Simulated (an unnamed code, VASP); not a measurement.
# In: VASP beside the unnamed code, part 2 of 2

Aim: how closely do two programs agree when they are given the same cell, functional and k mesh? The cell is taken from a series of runs on this material, whose earlier steps may have relaxed, scaled, displaced or heated it; both programs get it as it stands.

VASP 6.6.1 and the unnamed code.

So far: The starting structure; VASP: elastic constants, LDA.

## Step 3: unnamed code: elastic constants, LDA

Level of this step: the unnamed code beside VASP: Kohn-Sham DFT, plane waves, LDA (unnamed code).

The unnamed code runs on its PAW soft_1 files.

The same cell, functional (in two slightly different forms), mesh and smearing now go to the unnamed code.

input.yaml reads:

```yaml
crystal:
  lattice:
    - [-1.6269150556, 1.6269150556, 2.3147554513]
    - [1.6269150556, -1.6269150556, 2.3147554513]
    - [1.6269150556, 1.6269150556, -2.3147554513]
  atoms:
    - { symbol: In, position: [0.0, 0.0, 0.0] }
kpoints:
  mp_grid: { grid: [10, 10, 10] }
hamiltonian:
  xc: lda
  pseudopotentials: { kind: paw, paw: { folder: soft_1 }, xc_functional: pbe }
scf:
  occupations: { method: gaussian, width: 0.1 }
output:
  forces: true
  stress: true
  eigenvalues: true
basis:
  ecutwfc: 260.0
elastic:
  mode: relaxed_ion
  amplitude: 0.01
```

Command:

```bash
$ dft run input.yaml --threads 4 --pin off --max-ram 8192MiB --backend cpu --events-out ev --progress --plain --runs-dir out
```

Numbers of over 12 decimals in the logs are rounded to 6 here.

The program printed:

```text
Warning: basis.ecutwfc = 260 eV is below the records' recommended 420 eV, and the density's cutoff is lower with it unless basis.ecutrho_ratio is high enough to keep the records' density cutoff: compare with a run at a higher cutoff
Engine: dft, x86_64-unknown-linux-gnu
Pseudopotentials: kind: paw
Pseudopotential: In, paw, valence charge 13, recommended cutoff 420 eV (normal), soft_1/In.paw
Functional definition: SPW92
  exchange = slater_x
  correlation = pw_c
Crystal: 1 atoms, lattice volume = 24.507 Å³
Basis set: ecut = 260 eV, 259 PW (Γ)
Bands: 11, of which v1, the nominal top of the filled ones, is band 7 counted from 1 (6 counted from 0)
Symmetry: 16 space group operations
Space group: I4/mmm (ITA 139), of the structure as read, at distance tolerance 2.9e-5 Å
k-points: 102 of 1000
Non-local potential: In, projectors of the file, l = 0: 2, l = 1: 2, l = 2: 2, l = 3: 1
PAW form: soft (Blöchl's): semilocal exchange-correlation on the pseudo side does not see the compensation charge
PAW frozen core: In, regenerated for the run's functional, and the local potential with it (the file was generated under x = pbe(κ = 0.804, μ = 0.219515), c = pbe(β = 0.066725))
PAW one-centre angular grid: In, 590 points (default); XC on 64 Gauss nodes
Initial density: superposition of atomic densities (chi_scale 0.1, normalization cell)
Initial wavefunctions: pseudopotential atomic-orbital guess
Functional: x = slater, c = lda
SCF iter   1: F=—  HF=-5456.983446 eV  |F-HF|=—  |Δ(HF+E_count)|=         —  Δρ=2.25e-2  dr2=1.42e-1  ethr=3.10e-3  ⟨swp⟩=5.0  Hψ=6290  notcnv=0
preconditioner: auto → none  [insulator: Δε(μ)=0.236 eV  Ē_g=19.586 eV  σ=0.100 eV  W_gap=0.61  n_scr=8 (ndim 8)  ℏωp=27.0 eV  f_vac=0.000  D(μ)=0.23/eV (n_scr^D=0)  ε∞_Penn≈2.9]
SCF iter   2: F=—  HF=-5456.900445 eV  |F-HF|=—  |Δ(HF+E_count)|=   8.30e-2  Δρ=5.00e-3  dr2=3.15e-3  ethr=1.09e-3  ⟨swp⟩=2.4  Hψ=2938  notcnv=0  defer=52
SCF iter   3: F=—  HF=-5456.902358 eV  |F-HF|=—  |Δ(HF+E_count)|=   1.91e-3  Δρ=2.29e-3  dr2=6.58e-4  ethr=2.42e-5  ⟨swp⟩=1.0  Hψ=1446  notcnv=0  defer=52
SCF iter   4: F=—  HF=-5456.902895 eV  |F-HF|=—  |Δ(HF+E_count)|=   5.37e-4  Δρ=2.42e-5  dr2=6.17e-8  ethr=5.07e-6  ⟨swp⟩=1.0  Hψ=1070  notcnv=0  defer=52
SCF iter   5: F=—  HF=-5456.902896 eV  |F-HF|=—  |Δ(HF+E_count)|=   1.72e-7  Δρ=8.36e-6  dr2=5.32e-9  ethr=4.75e-10  ⟨swp⟩=2.7  Hψ=1822  notcnv=0  defer=52
SCF iter   6: F=—  HF=-5456.902896 eV  |F-HF|=—  |Δ(HF+E_count)|=  6.38e-10  Δρ=8.37e-7  dr2=8.00e-11  ethr=4.10e-11  ⟨swp⟩=2.0  Hψ=1184  notcnv=0  defer=52
SCF iter   7: F=—  HF=-5456.902896 eV  |F-HF|=—  |Δ(HF+E_count)|=  8.19e-12  Δρ=6.01e-8  dr2=3.51e-13  ethr=6.15e-13 (applied; sched 1.00e-12)  ⟨swp⟩=1.1  Hψ=1082  notcnv=0  defer=52
SCF iter   8: F=-5456.902896 eV  HF=-5456.902896 eV  |F-HF|=9.09e-13  |Δ(HF+E_count)|=    0.00e0  Δρ=3.93e-9  dr2=2.11e-15  ethr=1.00e-12  ⟨swp⟩=6.0  Hψ=3681  notcnv=0
SCF 1 converged in 8 iterations: F = -5456.902896 eV  dr2 = 2.11e-15
  greatest PAW one-centre occupation: 0.991 electrons in one spin orbital (limit 2), on the In atom at site 0 (counted from 0), in its partial waves of l = 2
Crystal: 1 atoms, lattice volume = 24.017 Å³
Basis set: ecut = 260 eV, 251 PW (Γ)
Symmetry: 8 space group operations
k-points: 171 of 1000
Initial density: handed on by an earlier stage of this run
Initial wavefunctions: those handed on with the density
iter 1 solved again at ethr=1.57e-6 eV; its pass at ethr=3.10e-3 eV (dr2=2.04e-4 eV) is discarded
SCF iter   1: F=—  HF=-5456.895378 eV  |F-HF|=—  |Δ(HF+E_count)|=         —  Δρ=8.27e-4  dr2=2.03e-4  ethr=1.57e-6  ⟨swp⟩=2.5  Hψ=15659  notcnv=0  defer=32
preconditioner: auto → none  [metal: Δε(μ)=0.052 eV  Ē_g=20.289 eV  σ=0.100 eV  W_gap=0.27  n_scr=8 (ndim 8)  ℏωp=27.3 eV  f_vac=0.000  D(μ)=0.28/eV (n_scr^D=0)]
[...]
SCF iter   3: F=—  HF=-5456.895302 eV  |F-HF|=—  |Δ(HF+E_count)|=   2.33e-6  Δρ=7.54e-5  dr2=1.04e-6  ethr=1.38e-7  ⟨swp⟩=1.0  Hψ=1815  notcnv=0  defer=32
SCF iter   4: F=—  HF=-5456.895303 eV  |F-HF|=—  |Δ(HF+E_count)|=   1.05e-6  Δρ=1.26e-5  dr2=1.71e-8  ethr=8.00e-9  ⟨swp⟩=2.4  Hψ=2516  notcnv=0  defer=32
SCF iter   5: F=—  HF=-5456.895303 eV  |F-HF|=—  |Δ(HF+E_count)|=   1.27e-8  Δρ=3.93e-7  dr2=2.22e-11  ethr=1.31e-10  ⟨swp⟩=2.3  Hψ=2910  notcnv=0  defer=32
SCF iter   6: F=—  HF=-5456.895303 eV  |F-HF|=—  |Δ(HF+E_count)|=  5.46e-11  Δρ=5.47e-8  dr2=8.11e-13  ethr=1.71e-13 (applied; sched 1.00e-12)  ⟨swp⟩=2.0  Hψ=2896  notcnv=0  defer=80
SCF iter   7: F=-5456.895303 eV  HF=-5456.895303 eV  |F-HF|=2.73e-12  |Δ(HF+E_count)|=    0.00e0  Δρ=4.05e-9  dr2=3.60e-15  ethr=1.00e-12  ⟨swp⟩=4.0  Hψ=5602  notcnv=0
SCF 2 converged in 7 iterations: F = -5456.895303 eV  dr2 = 3.60e-15
Crystal: 1 atoms, lattice volume = 24.997 Å³
[...]
SCF iter   2: F=—  HF=-5456.899111 eV  |F-HF|=—  |Δ(HF+E_count)|=   2.93e-5  Δρ=2.35e-4  dr2=5.98e-7  ethr=1.00e-12  ⟨swp⟩=3.1  Hψ=5501  notcnv=0  defer=6
SCF iter   3: F=—  HF=-5456.899121 eV  |F-HF|=—  |Δ(HF+E_count)|=   9.67e-6  Δρ=3.68e-5  dr2=2.53e-8  ethr=1.00e-12  ⟨swp⟩=3.0  Hψ=3985  notcnv=0  defer=6
[...]
SCF converged after 8 iterations
Free energy (F): -5456.902896 eV
Harris-Foulkes:  -5456.902896 eV  (|F-HF|=9.09e-13)
Internal energy: -5456.901745 eV  (E = F + TS)
E sigma→0 (E₀):  -5456.902320 eV
Entropy (-TS):   -0.001150 eV (-1.150 meV/atom)
Fermi energy:    10.849256 eV
--- Per-component energies (eV) ---
  E_band       = -16.219797
  E_kinetic    = 221.997763
  E_local      = -974.419304  (includes V_loc(G=0)·N_el)
  E_nonlocal   = 326.565798
  E_hartree    = 388.188985
  E_xc         = -144.060530
  E_vxc        = -92.887329  (∫ρ·V_xc dr)
  E_paw        = -4065.561105  (= ΣΔE_a)
  E_vpaw       = -273.857095  (= ΣTr[D̂ρ^β])
  E_aug_tail   = 0.002399  (compensation charges beyond the density's cutoff)
  E_ewald      = -1209.900286
  E_core_change = 0.284535  (= ΣΔE_core)
  E_smearing   = -0.001150  (= −TS)
  E_closure    = -0.000000  (closes the sum)
  Σ components = -5456.902896   (vs F -5456.902896, Δ=0.00e0)
--- Forces (eV/Å), atoms counted from 1 ---
  atom   1  In     0.00000000     0.00000000     0.00000000
  max |Σ_I F_I| component: 1.58e-30 eV/Å
--- Stress (GPa, compression-positive) ---
        0.020615       0.000000       0.000000
        0.000000       0.020615       0.000000
        0.000000       0.000000      -0.041675
  P = ⅓ Tr σ = -0.0001 GPa (-0.001 kbar)
--- Band table (eV; the first three rows and the last of 102) ---
  k-point 0: bands = [... 3 lower, -3.6322, -3.6237, 0.8680, 21.9789, 21.9789, 21.9978, 22.6895, 25.5122]
  k-point 1: bands = [... 3 lower, -3.6273, -3.6087, 1.1773, 20.4400, 20.4577, 21.0905, 21.7566, 25.5247]
  k-point 2: bands = [... 3 lower, -3.6693, -3.5558, 2.1166, 18.2789, 18.3007, 19.1110, 20.4991, 21.5799]
  k-point 101: bands = [... 3 lower, -3.3899, -3.3899, 8.4716, 8.7720, 15.1400, 15.1400, 18.7943, 18.9477]
--- Elastic constants: 4 strain directions × 4 members + reference (group order 16) ---
  dense FFT box of the reference and of every strained cell: 18×18×18
  strains applied: 11, 33, 23, 12; error gains: componentwise 1.00 (the most a stress slope's error grows in a printed constant), spectral 1.41 (1 for all six strains in a standard setting)
  C = ∂σ_k/∂η_j (tension-positive GPa; Voigt order 11 22 33 23 13 12):
       121.991     -2.058     48.186      0.000      0.000      0.000
        -2.058    121.991     48.186     -0.000      0.000      0.000
        43.868     43.868     78.079      0.000      0.000      0.000
         0.000      0.000      0.000     60.930     -0.000      0.000
         0.000      0.000      0.000     -0.000     60.930     -0.000
         0.000      0.000     -0.000      0.000      0.000     -6.383
  reference stress σ⁰ (GPa):     -0.021     -0.021      0.042     -0.000     -0.000     -0.000
  C* (energy form; C + prestress term) asymmetry max|C*_kj − C*_jk| = 4.256e0 GPa — a small one proves nothing (zero by symmetry where the batch's group is 432, −43m or m−3m); a large one is finite-difference/SCF noise where every solve meets its electron count
  moduli (Voigt/Reuss/Hill, GPa): K = 55.78/55.74/55.76   G = 38.57/-117.84/-39.64   E = -155.83   ν = 0.966
  mechanically stable: NO (min eigenvalue of sym C = -6.38 GPa)
  strain η (Voigt 11):  stress-route row diagonal C_11 = 121.99 GPa, energy-path curvature d²(F+E_count+ΔE)/dδ²/Ω₀ = 120.34 GPa
    cells at ±δ against ±2δ: C21 1.67 and 12.85 GPa, apart by 9.17 % of the column's largest entry
         δ    σ_11 (GPa)             F (eV)   n_scf  n_hpsi   n_pw
    -2.000e-2      -2.6812       -5456.8953030       7   36825    251   relax 0 steps, max|allowed force component| 0.00e0 eV/Å
    -1.000e-2      -1.3320       -5456.9006674       6   37641    259   relax 0 steps, max|allowed force component| 0.00e0 eV/Å
     1.000e-2       1.0559       -5456.8993517       6   40058    259   relax 0 steps, max|allowed force component| 0.00e0 eV/Å
     2.000e-2       1.7836       -5456.8979534       6   33160    259   relax 0 steps, max|allowed force component| 0.00e0 eV/Å
  strain η (Voigt 33):  stress-route row diagonal C_33 = 78.08 GPa, energy-path curvature d²(F+E_count+ΔE)/dδ²/Ω₀ = 54.07 GPa
    cells at ±δ against ±2δ: C23 47.32 and 44.73 GPa, apart by 3.32 % of the column's largest entry
         δ    σ_33 (GPa)             F (eV)   n_scf  n_hpsi   n_pw
    -2.000e-2      -1.1949       -5456.8999861       6   21266    257   relax 0 steps, max|allowed force component| 0.00e0 eV/Å
    -1.000e-2      -0.5681       -5456.9004557       5   22928    259   relax 0 steps, max|allowed force component| 0.00e0 eV/Å
     1.000e-2       0.9980       -5456.9020573       6   23676    259   relax 0 steps, max|allowed force component| 0.00e0 eV/Å
     2.000e-2       1.9641       -5456.8999756       6   20008    259   relax 0 steps, max|allowed force component| 0.00e0 eV/Å
  strain η (Voigt 23):  stress-route row diagonal C_44 = 60.93 GPa, energy-path curvature d²(F+E_count+ΔE)/dδ²/Ω₀ = 54.12 GPa
    cells at ±δ against ±2δ: C44 57.66 and 47.84 GPa, apart by 16.11 % of the column's largest entry
         δ    σ_23 (GPa)             F (eV)   n_scf  n_hpsi   n_pw
    -2.000e-2      -0.9569       -5456.8996848       7   58389    259   relax 0 steps, max|allowed force component| 0.00e0 eV/Å
    -1.000e-2      -0.5766       -5456.8999147       6   66549    259   relax 0 steps, max|allowed force component| 0.00e0 eV/Å
     1.000e-2       0.5766       -5456.8999147       6   65523    259   relax 0 steps, max|allowed force component| 0.00e0 eV/Å
     2.000e-2       0.9569       -5456.8996847       6   53966    259   relax 0 steps, max|allowed force component| 0.00e0 eV/Å
  strain η (Voigt 12):  stress-route row diagonal C_66 = -6.38 GPa, energy-path curvature d²(F+E_count+ΔE)/dδ²/Ω₀ = -10.30 GPa
    cells at ±δ against ±2δ: C66 -2.70 and 8.34 GPa, apart by 173.03 % of the column's largest entry
         δ    σ_12 (GPa)             F (eV)   n_scf  n_hpsi   n_pw
    -2.000e-2      -0.1669       -5456.9012431       7   37160    257   relax 0 steps, max|allowed force component| 0.00e0 eV/Å
    -1.000e-2       0.0270       -5456.8991209       6   40430    259   relax 0 steps, max|allowed force component| 0.00e0 eV/Å
     1.000e-2      -0.0270       -5456.8991209       6   39792    259   relax 0 steps, max|allowed force component| 0.00e0 eV/Å
     2.000e-2       0.1669       -5456.9012431       6   32813    257   relax 0 steps, max|allowed force component| 0.00e0 eV/Å
```

It took 36 s on 4 threads of Intel Xeon at 2.50GHz (Skylake/Cascade Lake), shared host; peak memory 0.33 GiB.

Reading the cycles: dr2 is the Hartree energy of the density residual (eV), the measure of convergence; HF is the Harris–Foulkes estimate of the energy, which meets the free energy F at convergence.

## Step 4: Differences

Known differences besides the potentials themselves: the two LDA forms differ slightly; the cutoff is 260 eV in the unnamed code and 500 eV in VASP; VASP's log shows a relativistic correction to its local exchange, the unnamed code's none; VASP takes each elastic constant from one size of strain, the unnamed code from those that its log lists; the unnamed code's log warns that its cutoff lies below the recommended one. Total energies have different zeros and are not compared.

Both answers:

```
 quantity  unnamed  VASP  difference
C11 (GPa)   122.0  110.8    +10.14 %
C22 (GPa)   122.0  110.8    +10.14 %
C33 (GPa)    78.1   72.4     +7.80 %
C12 (GPa)    -2.1    5.8   -135.37 %
C13 (GPa)    48.2   42.7    +12.80 %
C23 (GPa)    48.2   42.7    +12.80 %
C44 (GPa)    60.9   50.6    +20.32 %
C55 (GPa)    60.9   50.6    +20.32 %
C66 (GPa)    -6.4    1.7   -473.29 %
```

## Step 5: What came out

```json
{
 "difference in C66 (elastic constants, LDA)": "-473 %"
}
```

The difference in C66 is -473 % (elastic constants, LDA), beyond the 5 % picked in this series as the mark of a large difference. What causes the difference of the elastic constants, LDA pair stays open here; the unnamed code's own log doubts the convergence of this run. Such differences can come from data sets, numerical settings and the points named under the comparisons, not from the functional's error against experiment.

[Lines on the potential files, build, host, timing and source positions are cut from VASP's logs without a mark.]

[Logs are printed without paths, hosts, clocks, repeated set-up lines and the standing remarks that a program may print on its own settings, such as how far it seeks lower states.]

[Hosts, paths, dates, database ids (printed as entryN), source tags and the programs' standing remarks are cut or masked in the printed files.]

[VASP runs that did not converge can be left out without a line of their own.]
